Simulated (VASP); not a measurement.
# CuPt (R-3m) in VASP: single point with PBEsol

Aim: the single point of CuPt with PBEsol.

Program: VASP 6.6.1. These are calculated values, not measurements. Logs are shortened: lines on timing, memory, paths and dates and some standing lists are left out, and cuts for length are marked.

## Step 1: The cell of the first run

Symmetry: R-3m, No. 166, trigonal system. The conventional cell has a = 2.702 Å, b = 2.702 Å, c = 12.723 Å, α = 90.00°, β = 90.00°, γ = 120.00°. Cu (site symmetry -3m) has 6 Pt at 2.63 Å and 6 Cu at 2.70 Å within 3.5 Å. Pt (site symmetry -3m) has 6 Cu at 2.63 Å and 6 Pt at 2.70 Å within 3.5 Å.

## Step 2: Single point, PBEsol

The input, POSCAR:

```
CuPt
1.0
    1.3507966389      0.7798828031      4.2410923591
   -1.3507966389      0.7798828031      4.2410923591
    0.0000000000     -1.5597656062      4.2410923592
Cu Pt
1 1
Direct
    0.0000000000      0.0000000000      0.0000000000
    0.5000000000      0.5000000000      0.5000000000
```

The input, INCAR.step1:

```
PREC     = Accurate       # precision mode
ENCUT    = 520            # plane-wave cutoff, eV
EDIFF    = 1E-7           # SCF threshold, eV
ISMEAR   = 0              # smearing method
SIGMA    = 0.1            # smearing width, eV
LREAL    = F              # projectors in reciprocal space
LASPH    = T              # aspherical terms in the spheres
NELM     = 80             # most SCF steps
ALGO     = Fast           # electronic algorithm
ISIF     = 2              # what is computed and relaxed
LWAVE    = F              # write WAVECAR
LCHARG   = T              # write CHGCAR
LMAXMIX  = 4              # l up to which the mixer works
GGA      = PS             # functional
NBANDS   = 18             # bands
```

The input, KPOINTS.step1:

```
Automatic mesh
0
Gamma
  18 18 18
```

The input, INCAR.step2:

```
PREC     = Accurate       # precision mode
ENCUT    = 520            # plane-wave cutoff, eV
EDIFF    = 1E-7           # SCF threshold, eV
ISMEAR   = -5             # smearing method
SIGMA    = 0.1            # smearing width, eV
LREAL    = F              # projectors in reciprocal space
LASPH    = T              # aspherical terms in the spheres
NELM     = 80             # most SCF steps
ALGO     = Fast           # electronic algorithm
ISIF     = 2              # what is computed and relaxed
LWAVE    = F              # write WAVECAR
LCHARG   = F              # write CHGCAR
LMAXMIX  = 4              # l up to which the mixer works
GGA      = PS             # functional
LORBIT   = 11             # projections on sites
NBANDS   = 18             # bands
NEDOS    = 1001           # points of the DOS
ICHARG   = 11             # starting density
```

The input, KPOINTS.step2:

```
Automatic mesh
0
Gamma
  27 27 27
```

Potentials or basis: VASP PAW PBE potentials, release 64 (Cu, Pt).

Run with:

```bash
> cat potpaw_PBE.64/Cu/POTCAR potpaw_PBE.64/Pt/POTCAR > POTCAR
> cp INCAR.step1 INCAR
> cp KPOINTS.step1 KPOINTS
> mpirun -np 1 vasp_std > vasp.out
> cp INCAR.step2 INCAR
> cp KPOINTS.step2 KPOINTS
> mpirun -np 1 vasp_std > vasp.out
```

OUTCAR:

```text
PREC = Accurate
   ENCUT = 520
   EDIFF = 1E-7
   ISMEAR = -5
   LREAL = F
   LASPH = T
   NELM = 80
   ISIF = 2
   GGA = PS
   LORBIT = 11
   ICHARG = 11

 ion  position               nearest neighbor table
   1  0.000  0.000  0.000-   2 2.63   2 2.63   2 2.63   2 2.63   2 2.63   2 2.63
   2  0.500  0.500  0.500-   1 2.63   1 2.63   1 2.63   1 2.63   1 2.63   1 2.63

  LATTYP: Found a trigonal (rhomboedric) cell.
 ALAT       =     4.5188198841
 COS(alpha) =     0.8212854647

  Lattice vectors:

 A1 = (   1.3507966389,   0.7798828031,   4.2410923591)
 A2 = (  -1.3507966389,   0.7798828031,   4.2410923591)
 A3 = (   0.0000000000,  -1.5597656062,   4.2410923592)

Analysis of symmetry for initial positions (statically):
=====================================================================
 Subroutine PRICEL returns:
 Original cell was already a primitive cell.

 Routine SETGRP: Setting up the symmetry group for a
 trigonal (rhombohedral) supercell.

 Subroutine GETGRP returns: Found 12 space group operations
 (whereof 12 operations were pure point group operations)
 out of a pool of 12 trial point group operations.

The static configuration has the point symmetry D_3d.

Analysis of symmetry for dynamics (positions and initial velocities):
=====================================================================
 Subroutine PRICEL returns:
 Original cell was already a primitive cell.

 Routine SETGRP: Setting up the symmetry group for a
 trigonal (rhombohedral) supercell.

 Subroutine GETGRP returns: Found 12 space group operations
 (whereof 12 operations were pure point group operations)
 out of a pool of 12 trial point group operations.

The dynamic configuration has the point symmetry D_3d.

 Subroutine INISYM returns: Found 12 space group operations
 (whereof 12 operations are pure point group operations),
 and found     1 'primitive' translations

----------------------------------------------------------------------------------------

                                     Primitive cell

  volume of cell :      26.8070

  direct lattice vectors                    reciprocal lattice vectors
     1.350796639  0.779882803  4.241092359     0.370151943  0.213707324  0.078596103
    -1.350796639  0.779882803  4.241092359    -0.370151943  0.213707324  0.078596103
     0.000000000 -1.559765606  4.241092359     0.000000000 -0.427414647  0.078596103

  length of vectors
     4.518819884  4.518819884  4.518819884     0.434580980  0.434580980  0.434580980

  position of ions in fractional coordinates (direct lattice)
     0.000000000  0.000000000  0.000000000
     0.500000000  0.500000000  0.500000000

  ion indices of the primitive-cell ions
   primitive index   ion index
                 1           1
                 2           2

----------------------------------------------------------------------------------------

 KPOINTS: Automatic mesh

Automatic generation of k-mesh.
 Grid dimensions read from file:
 generate k-points for:   27   27   27

 Generating k-lattice:

  Cartesian coordinates                     Fractional coordinates (reciprocal lattice)
     0.013709331  0.007915086  0.002910967     0.037037037 -0.000000000 -0.000000000
    -0.013709331  0.007915086  0.002910967    -0.000000000  0.037037037 -0.000000000
     0.000000000 -0.015830172  0.002910967    -0.000000000 -0.000000000  0.037037037

  Length of vectors
     0.016095592  0.016095592  0.016095592

  Shift w.r.t. Gamma in fractional coordinates (k-lattice)
     0.000000000  0.000000000  0.000000000

 TETIRR: Found   9855 inequivalent tetrahedra from   118098

 Subroutine IBZKPT returns following result:
 ===========================================

 Found   1834 irreducible k-points:

 Following reciprocal coordinates:
            Coordinates               Weight
  0.000000  0.000000  0.000000      1.000000
  0.037037 -0.000000  0.000000      6.000000
  0.074074 -0.000000  0.000000      6.000000
  0.111111 -0.000000  0.000000      6.000000
  0.148148 -0.000000  0.000000      6.000000
  0.185185 -0.000000  0.000000      6.000000
[... 16 lines left out ...]
  0.333333  0.037037 -0.000000     12.000000
  0.370370  0.037037  0.000000     12.000000
 [... further k-points ...]
   k-points           NKPTS =   1834   k-points in BZ     NKDIM =   1834   number of bands    NBANDS=     18
   number of dos      NEDOS =   1001   number of ions     NIONS =      2
   total plane-waves  NPLWV =  46656
   dimension x,y,z NGX =    36 NGY =   36 NGZ =   36
   dimension x,y,z NGXF=    72 NGYF=   72 NGZF=   72
   ions per type =               1   1
   NGX,Y,Z   is equivalent  to a cutoff of  13.24, 13.24, 13.24 a.u.
   NGXF,Y,Z  is equivalent  to a cutoff of  26.49, 26.49, 26.49 a.u.
 SYSTEM =  unknown system
   PREC   = accura    normal or accurate (medium, high low for compatibility)
   ISTART =      0    job   : 0-new  1-cont  2-samecut
   ICHARG =     11    charge: 1-file 2-atom 10-const
   ISPIN  =      1    spin polarized calculation?
   LNONCOLLINEAR =      F non collinear calculations
   LSORBIT =      F    spin-orbit coupling
   LASPH  =      T    aspherical Exc in radial PAW
   ENCUT  =  520.0 eV  38.22 Ry    6.18 a.u.   8.40  8.40  8.40*2*pi/ulx,y,z
   NELM   =     80;   NELMIN=  2; NELMDL=  0     # of ELM steps
   EDIFF  = 0.1E-06   stopping-criterion for ELM
   LREAL  =      F    real-space projection
   EDIFFG = 0.1E-05   stopping-criterion for IOM
   NSW    =      0    number of steps for IOM
   IBRION =     -1    ionic relax: 0-MD 1-quasi-New 2-CG
   NFREE  =      0    steps in history (QN), initial steepest desc. (CG)
   ISIF   =      2    stress and relaxation
   ISYM   =      2    0-nonsym 1-usesym 2-fastsym
   POTIM  = 0.5000    time-step for ionic-motion
   TEBEG  =    0.0;   TEEND  =   0.0 temperature during run
   PSTRESS=    0.0 pullay stress
   NELECT =      21.0000    total number of electrons
   NUPDOWN=      -1.0000    fix difference up-down
   EMIN   =  10.00;   EMAX   =-10.00  energy-range for DOS
   EFERMI =   0.00;   METHOD = LEGACY
   ISMEAR =    -5;   SIGMA  =   0.10  broadening in eV -4-tet -1-fermi 0-gaus
   EFERMI_NEDOS =   21; number of points for ismear=-14 and -15
   IALGO  =     68    algorithm
   IMIX   =      4    mixing-type and parameters
     AMIX     =   0.40;   BMIX     =  1.00
     AMIX_MAG =   1.60;   BMIX_MAG =  1.00
  volume/ion in A,a.u.               =      13.40        90.45
  Fermi-wavevector in a.u.,A,eV,Ry     =   1.509148  2.851876 30.987645  2.277528
  Thomas-Fermi vector in A             =   2.619508
   LORBIT       =     11    0 simple, 1 ext, 2 COOP (PROOUT), +10 PAW based schemes
   GGA     = PS    functional components
   LHFCALC =     F    Hartree Fock is set to
   AEXX    =    0.0000 exact exchange contribution
   IVDW    =     0    specifies the selected vdW correction
   LEPSILON=     F    determine dielectric tensor
   LRPA    =     F    only Hartree local field effects (RPA)
 non-spin polarized calculation
 RMM-DIIS sequential band-by-band and
 Fermi weights with tetrahedron method with Bloechl corrections
  energy-cutoff  :      520.00
  volume of cell :       26.81
 maximum number of plane-waves:       737
 NGX is ok and might be reduce to    36

 number of electron      21.0000001 magnetization

 Free energy of the ion-electron system (eV)
  ---------------------------------------------------
  ext. energy  EPLUGINS =         0.00000000
  ---------------------------------------------------
  free energy    TOTEN  =       -11.58867241 eV

  energy without entropy =      -11.58867241  energy(sigma->0) =      -11.58867241

 E-fermi :   9.3952     XC(G=0): -13.3017

 val. band max:        9.4470768071   @ k =  -0.4074  -0.4074   0.0741
 cond. band min:       9.3559573716   @ k =   0.2222   0.2222   0.1481
 fundamental gap:     -0.0911194354
 Fermi energy:         9.3951627012

 k-point     1 :       0.0000    0.0000    0.0000
  band No.  band energies     occupation
      1      -0.4906      2.00000
      2       3.0133      2.00000
      3       5.6126      2.00000
      4       5.6126      2.00000
      5       6.5697      2.00000
      6       6.5697      2.00000
[... 10 lines left out ...]
     17      28.2437      0.00000
     18      32.3784      0.00000

 k-point     2 :       0.0370   -0.0000    0.0000
  band No.  band energies     occupation
      1      -0.4391      2.00000
      2       3.0497      2.00000
      3       5.5836      2.00000
      4       5.6490      2.00000
      5       6.5460      2.00000
      6       6.5794      2.00000
[... 10 lines left out ...]
     17      28.1730      0.00000
     18      32.1203      0.00000

 k-point     3 :       0.0741   -0.0000    0.0000
  band No.  band energies     occupation
      1      -0.2862      2.00000
      2       3.1569      2.00000
      3       5.5003      2.00000
      4       5.7560      2.00000
      5       6.4709      2.00000
      6       6.6083      2.00000
[... 10 lines left out ...]
     17      27.9728      0.00000
     18      31.0556      0.00000

 k-point     4 :       0.1111   -0.0000    0.0000
  band No.  band energies     occupation
      1      -0.0369      2.00000
      2       3.3282      2.00000
      3       5.3757      2.00000
      4       5.9270      2.00000
      5       6.3318      2.00000
      6       6.6566      2.00000
[... 10 lines left out ...]
     17      27.8090      0.00000
     18      30.0517      0.00000

 k-point     5 :       0.1481   -0.0000    0.0000
  band No.  band energies     occupation
      1       0.3002      2.00000
      2       3.5479      2.00000
      3       5.2344      2.00000
      4       6.1150      2.00000
      5       6.1480      2.00000
      6       6.7261      2.00000
[... 10 lines left out ...]
     17      27.6276      0.00000
     18      29.1269      0.00000

 k-point     6 :       0.1852   -0.0000    0.0000
  band No.  band energies     occupation
      1       0.7113      2.00000
      2       3.7808      2.00000
      3       5.1210      2.00000
      4       5.8323      2.00000
      5       6.3904      2.00000
      6       6.8254      2.00000
[... 307 lines left out ...]
 k-point    21 :       0.2593    0.0370   -0.0000
  band No.  band energies     occupation
      1       1.4822      2.00000
      2       4.0346      2.00000
      3       5.0988      2.00000
      4       5.4027      2.00000
      5       6.5711      2.00000
      6       6.6907      2.00000
[... 10 lines left out ...]
     17      27.5361      0.00000
     18      28.2855      0.00000

 k-point    22 :       0.2963    0.0370    0.0000
  band No.  band energies     occupation
      1       1.9646      2.00000
      2       4.0389      2.00000
      3       5.0712      2.00000
      4       5.4130      2.00000
      5       6.4416      2.00000
      6       6.7187      2.00000
[... 10 lines left out ...]
     17      27.1626      0.00000
     18      27.8550      0.00000

 k-point    23 :       0.3333    0.0370   -0.0000
  band No.  band energies     occupation
      1       2.3787      2.00000
      2       4.0282      2.00000
      3       4.8995      2.00000
      4       5.6988      2.00000
      5       6.3278      2.00000
      6       6.6601      2.00000
[... 10 lines left out ...]
     17      26.7257      0.00000
     18      27.1892      0.00000

 k-point    24 :       0.3704    0.0370    0.0000
  band No.  band energies     occupation
      1       2.6441      2.00000
      2       4.0694      2.00000
      3       4.8307      2.00000
      4       5.9570      2.00000
      5       6.2275      2.00000
      6       6.5967      2.00000
[... 10 lines left out ...]
     17      26.1515      0.00000
     18      26.6250      0.00000

 [... further k-points ...]
[... 5 lines left out ...]
  --------------------------------------------------------------------------------------
  -------------------------------------------------------------------------------------
  Total        0.2653422      0.2653422      0.3045988      0.0000000     -0.0000000      0.0000000
  in kB       15.8587371     15.8587371     18.2049914      0.0000000     -0.0000000      0.0000000
  external PRESSURE =      16.6408218 kB  Pullay stress =       0.0000000 kB

 VOLUME and BASIS-vectors are now :
 -----------------------------------------------------------------------------
  energy-cutoff  :      520.00
  volume of cell :       26.81
      direct lattice vectors                 reciprocal lattice vectors
     1.350796639  0.779882803  4.241092359     0.370151943  0.213707324  0.078596103
    -1.350796639  0.779882803  4.241092359    -0.370151943  0.213707324  0.078596103
     0.000000000 -1.559765606  4.241092359     0.000000000 -0.427414647  0.078596103

 POSITION                                       TOTAL-FORCE (eV/Angst)
 -----------------------------------------------------------------------------------
      0.00000      0.00000      0.00000        -0.000000      0.000000     -0.000000
      0.00000      0.00000      6.36164         0.000000     -0.000000      0.000000
 -----------------------------------------------------------------------------------
    total drift:                                0.000000      0.000000      0.000000

  FREE ENERGIE OF THE ION-ELECTRON SYSTEM (eV)
  ---------------------------------------------------
  free  energy   TOTEN  =       -11.5886724086 eV

  energy  without entropy=      -11.5886724086  energy(sigma->0) =      -11.58867241

 total charge

# of ion       s       p       d       tot
------------------------------------------
    1        0.407   0.368   9.203   9.978
    2        0.687   0.646   8.078   9.412
--------------------------------------------------
tot          1.094   1.015  17.281  19.390
```

Run time: 59 min. Hardware: 1 thread of Intel Xeon 8259CL, shared host; peak memory 1 GiB.

Results:

* Valence electrons inside the program's atomic spheres: Cu 9.98; Pt 9.41

Caveat: the PAW data sets were made with another functional, which shifts forces and pressure a little; spin-orbit coupling is left out, which moves the levels of the heavy elements.
